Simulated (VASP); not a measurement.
# YAu (P4/mmm) in VASP: notebook

The runs below take YAu through single point, with PBEsol.

All numbers are computed with VASP 6.6.1; they aren't measurements. Logs are shortened: lines on timing, memory, paths and dates and some standing lists are left out, and cuts for length are marked.

### Step 1. The cell of the first run

The structure is tetragonal, space group P4/mmm (No. 123). The conventional cell has a = 3.737 Å, b = 3.737 Å, c = 3.381 Å, α = 90.00°, β = 90.00°, γ = 90.00°. Y (site symmetry 4/mmm) has 8 Au at 3.14 Å and 6 Y at 3.38 to 3.74 Å within 4.1 Å. Within 4.1 Å of Au (site symmetry 4/mmm) lie 8 Y at 3.14 Å and 6 Au at 3.38 to 3.74 Å.

### Step 2. Single point, PBEsol (strain +0.050 along x and y, -0.050 along z)

Input file INCAR:

```
  PREC = Accurate
  ENCUT = 520
  EDIFF = 1E-6
  ISMEAR = 0
  SIGMA = 0.15
  LREAL = False
  LASPH = True
  NELM = 80
  ALGO = Fast
  ISIF = 2
  LWAVE = False
  LCHARG = False
  GGA = PS
  NBANDS = 18
```

Input file KPOINTS:

```
regular mesh
0
Gamma
  14 14 14
```

Input file POSCAR:

```
YAu
1.0
    3.7369500000      0.0000000000      0.0000000000
    0.0000000000      3.7369500000      0.0000000000
    0.0000000000      0.0000000000      3.3810500000
Y Au
1 1
Direct
    0.5000000000      0.5000000000      0.5000000000
    0.0000000000      0.0000000000      0.0000000000
```

Potentials or basis: VASP PAW PBE potentials, release 64 (Y_sv, Au).

Launch:

```bash
$ cat potpaw_PBE.64/Y_sv/POTCAR potpaw_PBE.64/Au/POTCAR > POTCAR
$ mpirun -np 1 vasp_std > vasp.out
```

OUTCAR:

```text
PREC = Accurate
   ENCUT = 520
   EDIFF = 1E-6
   ISMEAR = 0
   LREAL = False
   LASPH = True
   NELM = 80
   ISIF = 2
   GGA = PS

 ion  position               nearest neighbor table
   1  0.500  0.500  0.500-   2 3.14   2 3.14   2 3.14   2 3.14   2 3.14   2 3.14   2 3.14   2 3.14

   2  0.000  0.000  0.000-   1 3.14   1 3.14   1 3.14   1 3.14   1 3.14   1 3.14   1 3.14   1 3.14

  LATTYP: Found a simple tetragonal cell.
 ALAT       =     3.7369500000
 C/A-ratio  =     0.9047619048

  Lattice vectors:

 A1 = (   3.7369500000,   0.0000000000,   0.0000000000)
 A2 = (   0.0000000000,   3.7369500000,   0.0000000000)
 A3 = (   0.0000000000,   0.0000000000,   3.3810500000)

Analysis of symmetry for initial positions (statically):
=====================================================================
 Subroutine PRICEL returns:
 Original cell was already a primitive cell.

 Routine SETGRP: Setting up the symmetry group for a
 simple tetragonal supercell.

 Subroutine GETGRP returns: Found 16 space group operations
 (whereof 16 operations were pure point group operations)
 out of a pool of 16 trial point group operations.

The static configuration has the point symmetry D_4h.

Analysis of symmetry for dynamics (positions and initial velocities):
=====================================================================
 Subroutine PRICEL returns:
 Original cell was already a primitive cell.

 Routine SETGRP: Setting up the symmetry group for a
 simple tetragonal supercell.

 Subroutine GETGRP returns: Found 16 space group operations
 (whereof 16 operations were pure point group operations)
 out of a pool of 16 trial point group operations.

The dynamic configuration has the point symmetry D_4h.

 Subroutine INISYM returns: Found 16 space group operations
 (whereof 16 operations are pure point group operations),
 and found     1 'primitive' translations

----------------------------------------------------------------------------------------

                                     Primitive cell

  volume of cell :      47.2157

  direct lattice vectors                    reciprocal lattice vectors
     3.736950000  0.000000000  0.000000000     0.267597907  0.000000000  0.000000000
     0.000000000  3.736950000  0.000000000     0.000000000  0.267597907  0.000000000
     0.000000000  0.000000000  3.381050000     0.000000000  0.000000000  0.295766108

[... 81 lines left out ...]
   ENCUT  =  520.0 eV  38.22 Ry    6.18 a.u.   6.95  6.95  6.29*2*pi/ulx,y,z
   NELM   =     80;   NELMIN=  2; NELMDL= -5     # of ELM steps
   EDIFF  = 0.1E-05   stopping-criterion for ELM
   LREAL  =      F    real-space projection
   EDIFFG = 0.1E-04   stopping-criterion for IOM
   NSW    =      0    number of steps for IOM
   IBRION =     -1    ionic relax: 0-MD 1-quasi-New 2-CG
   NFREE  =      0    steps in history (QN), initial steepest desc. (CG)
   ISIF   =      2    stress and relaxation
   ISYM   =      2    0-nonsym 1-usesym 2-fastsym
   POTIM  = 0.5000    time-step for ionic-motion
   TEBEG  =    0.0;   TEEND  =   0.0 temperature during run
   PSTRESS=    0.0 pullay stress
   NELECT =      22.0000    total number of electrons
   NUPDOWN=      -1.0000    fix difference up-down
   EMIN   =  10.00;   EMAX   =-10.00  energy-range for DOS
   EFERMI =   0.00;   METHOD = LEGACY
   ISMEAR =     0;   SIGMA  =   0.15  broadening in eV -4-tet -1-fermi 0-gaus
   EFERMI_NEDOS =   21; number of points for ismear=-14 and -15
   IALGO  =     68    algorithm
   IMIX   =      4    mixing-type and parameters
     AMIX     =   0.40;   BMIX     =  1.00
     AMIX_MAG =   1.60;   BMIX_MAG =  1.00
  volume/ion in A,a.u.               =      23.61       159.31
  Fermi-wavevector in a.u.,A,eV,Ry     =   1.269172  2.398387 21.916217  1.610796
  Thomas-Fermi vector in A             =   2.402227
   LORBIT       =      0    0 simple, 1 ext, 2 COOP (PROOUT), +10 PAW based schemes
   GGA     = PS    functional components
   LHFCALC =     F    Hartree Fock is set to
   AEXX    =    0.0000 exact exchange contribution
   IVDW    =     0    specifies the selected vdW correction
   LEPSILON=     F    determine dielectric tensor
   LRPA    =     F    only Hartree local field effects (RPA)
 non-spin polarized calculation
 RMM-DIIS sequential band-by-band and
 Gauss-broadening in eV      SIGMA  =   0.15
  energy-cutoff  :      520.00
  volume of cell :       47.22
 maximum number of plane-waves:      1294
 NGX is ok and might be reduce to    28
   NGX = 13   NGY = 13   NGZ = 13

 number of electron      22.0000004 magnetization

 Free energy of the ion-electron system (eV)
  ---------------------------------------------------
  ext. energy  EPLUGINS =         0.00000000
  ---------------------------------------------------
  free energy    TOTEN  =       -12.39289723 eV

  energy without entropy =      -12.37753335  energy(sigma->0) =      -12.38521529

 E-fermi :   5.7544     XC(G=0): -10.9882

 val. band max:        5.7543666565   @ k =   0.4286   0.2857   0.2857
 cond. band min:       5.7636452224   @ k =   0.2143   0.1429   0.0000
 fundamental gap:      0.0092785659
 Fermi energy:         5.7544003788

 k-point     1 :       0.0000    0.0000    0.0000
  band No.  band energies     occupation
      1     -37.2728      2.00000
      2     -17.1707      2.00000
      3     -17.1707      2.00000
      4     -17.0394      2.00000
      5      -1.6106      2.00000
      6       0.3371      2.00000
[... 481 lines left out ...]
      5      -0.0066      2.00000
      6       0.7317      2.00000
[... 10 lines left out ...]
     17      12.8388      0.00000
     18      15.4896      0.00000

 [... further k-points ...]

------------------------ aborting loop because EDIFF is reached ----------------------------------------

  FORCE on cell =-STRESS in cart. coord.  units (eV):
  Direction    XX          YY          ZZ          XY          YZ          ZX
  --------------------------------------------------------------------------------------
  -------------------------------------------------------------------------------------
  Total       -2.0597708     -2.0597708     -0.1617577      0.0000000      0.0000000      0.0000000
  in kB      -69.8945491    -69.8945491     -5.4889499      0.0000000      0.0000000      0.0000000
  external PRESSURE =     -48.4260160 kB  Pullay stress =       0.0000000 kB

 VOLUME and BASIS-vectors are now :
 -----------------------------------------------------------------------------
  energy-cutoff  :      520.00
  volume of cell :       47.22
      direct lattice vectors                 reciprocal lattice vectors
     3.736950000  0.000000000  0.000000000     0.267597907  0.000000000  0.000000000
     0.000000000  3.736950000  0.000000000     0.000000000  0.267597907  0.000000000
     0.000000000  0.000000000  3.381050000     0.000000000  0.000000000  0.295766108

 POSITION                                       TOTAL-FORCE (eV/Angst)
 -----------------------------------------------------------------------------------
      1.86848      1.86848      1.69053         0.000000      0.000000      0.000000
      0.00000      0.00000      0.00000         0.000000      0.000000      0.000000
 -----------------------------------------------------------------------------------
    total drift:                                0.000000      0.000000      0.000000

  FREE ENERGIE OF THE ION-ELECTRON SYSTEM (eV)
  ---------------------------------------------------
  free  energy   TOTEN  =       -12.3928972287 eV

  energy  without entropy=      -12.3775333538  energy(sigma->0) =      -12.38521529
```

Run time: 7 min. Hardware: 1 thread of Oxide Virtual Turin-like, shared host; peak memory 0.37 GiB.

What came out:

```yaml
Free_energy: -12.3929 eV
Pressure: -4.8 GPa
Band_gap_on_the_k_mesh: zero (bands 11 and 12 overlap by 2.48 eV)
```

Stress tensor (GPa, compression positive):
```
-6.99  0.00  0.00
 0.00 -6.99  0.00
 0.00  0.00 -0.55
```

Caveat: the cell differs from its parent crystal (strain +0.050 along x and y, -0.050 along z); the stress differs along the axes, from -7 to -1 GPa; the PAW data sets were made with another functional, which shifts forces and pressure a little; spin-orbit coupling is left out, which moves the levels of the heavy elements.

### Step 3. Single point, PBEsol (strain +0.050 along x and y, -0.025 along z)

Input file INCAR:

```
ALGO = Fast
EDIFF = 1E-6
ENCUT = 520
GGA = PS
ISIF = 2
ISMEAR = 0
LASPH = T
LCHARG = T
LELF = T
LREAL = F
LVHAR = T
LWAVE = F
NBANDS = 18
NELM = 60
PREC = Accurate
SIGMA = 0.15
```

Input file KPOINTS:

```
k-points
0
Gamma
  14 14 14
```

Edit POSCAR of step 2 so:

```diff
@@ -4,3 +4,3 @@
     0.0000000000      3.7369500000      0.0000000000
-    0.0000000000      0.0000000000      3.3810500000
+    0.0000000000      0.0000000000      3.4700250000
 Y Au
```

Potentials or basis: VASP PAW PBE potentials, release 64 (Y_sv, Au).

Launch:

```bash
$ cat potpaw_PBE.64/Y_sv/POTCAR potpaw_PBE.64/Au/POTCAR > POTCAR
$ mpirun -np 1 vasp_std > vasp.out
```

OUTCAR:

```text
EDIFF = 1E-6
   ENCUT = 520
   GGA = PS
   ISIF = 2
   ISMEAR = 0
   LASPH = T
   LREAL = F
   NELM = 60
   PREC = Accurate

 ion  position               nearest neighbor table
   1  0.500  0.500  0.500-   2 3.16   2 3.16   2 3.16   2 3.16   2 3.16   2 3.16   2 3.16   2 3.16

   2  0.000  0.000  0.000-   1 3.16   1 3.16   1 3.16   1 3.16   1 3.16   1 3.16   1 3.16   1 3.16

  LATTYP: Found a simple tetragonal cell.
 ALAT       =     3.7369500000
 C/A-ratio  =     0.9285714286

[... 694 lines left out ...]

------------------------ aborting loop because EDIFF is reached ----------------------------------------

  FORCE on cell =-STRESS in cart. coord.  units (eV):
  Direction    XX          YY          ZZ          XY          YZ          ZX
  --------------------------------------------------------------------------------------
  -------------------------------------------------------------------------------------
  Total       -2.4489105     -2.4489105     -1.0892265      0.0000000      0.0000000     -0.0000000
  in kB      -80.9685406    -80.9685406    -36.0131913      0.0000000      0.0000000     -0.0000000
  external PRESSURE =     -65.9834241 kB  Pullay stress =       0.0000000 kB

 VOLUME and BASIS-vectors are now :
 -----------------------------------------------------------------------------
  energy-cutoff  :      520.00
  volume of cell :       48.46
      direct lattice vectors                 reciprocal lattice vectors
     3.736950000  0.000000000  0.000000000     0.267597907  0.000000000  0.000000000
     0.000000000  3.736950000  0.000000000     0.000000000  0.267597907  0.000000000
     0.000000000  0.000000000  3.470025000     0.000000000  0.000000000  0.288182362

 POSITION                                       TOTAL-FORCE (eV/Angst)
 -----------------------------------------------------------------------------------
      1.86848      1.86848      1.73501         0.000000      0.000000      0.000000
      0.00000      0.00000      0.00000         0.000000      0.000000      0.000000
 -----------------------------------------------------------------------------------
    total drift:                                0.000000      0.000000      0.000000

  FREE ENERGIE OF THE ION-ELECTRON SYSTEM (eV)
  ---------------------------------------------------
  free  energy   TOTEN  =       -12.3770016797 eV

  energy  without entropy=      -12.3630823418  energy(sigma->0) =      -12.37004201
```

stdout:

```text
POSCAR found type information on POSCAR Y Au
 POSCAR found :  2 types and       2 ions
 scaLAPACK will be used
 -----------------------------------------------------------------------------
|                                                                             |
|                                                                             |
|     You enforced a specific xc type in the INCAR file but a different       |
|     I HOPE YOU KNOW WHAT YOU ARE DOING!                                     |
|                                                                             |
 -----------------------------------------------------------------------------

 LDA part: xc-table for (Slater+PW92), standard interpolation
 POSCAR, INCAR and KPOINTS ok, starting setup
 FFT: planning ... GRIDC
 FFT: planning ... GRID_SOFT
 FFT: planning ... GRID
 WAVECAR not read
 entering main loop
WARNING in EDDRMM: call to ZHEGV failed, returncode =   8  4     18
WARNING in EDDRMM: call to ZHEGV failed, returncode =   8  4     16
```

It took 8.7 min on 1 thread of Oxide Virtual Turin-like, shared host; peak memory 0.36 GiB.

What came out:

| Item | Value |
| --- | --- |
| Free energy | -12.3770 eV |
| Pressure | -6.6 GPa |
| Band gap on the k mesh | zero (bands 11 and 12 overlap by 2.35 eV) |

Caveat: the cell differs from its parent crystal (strain +0.050 along x and y, -0.025 along z); the cell stands under tension; the PAW data sets were made with another functional, which shifts forces and pressure a little; spin-orbit coupling is left out, which moves the levels of the heavy elements.
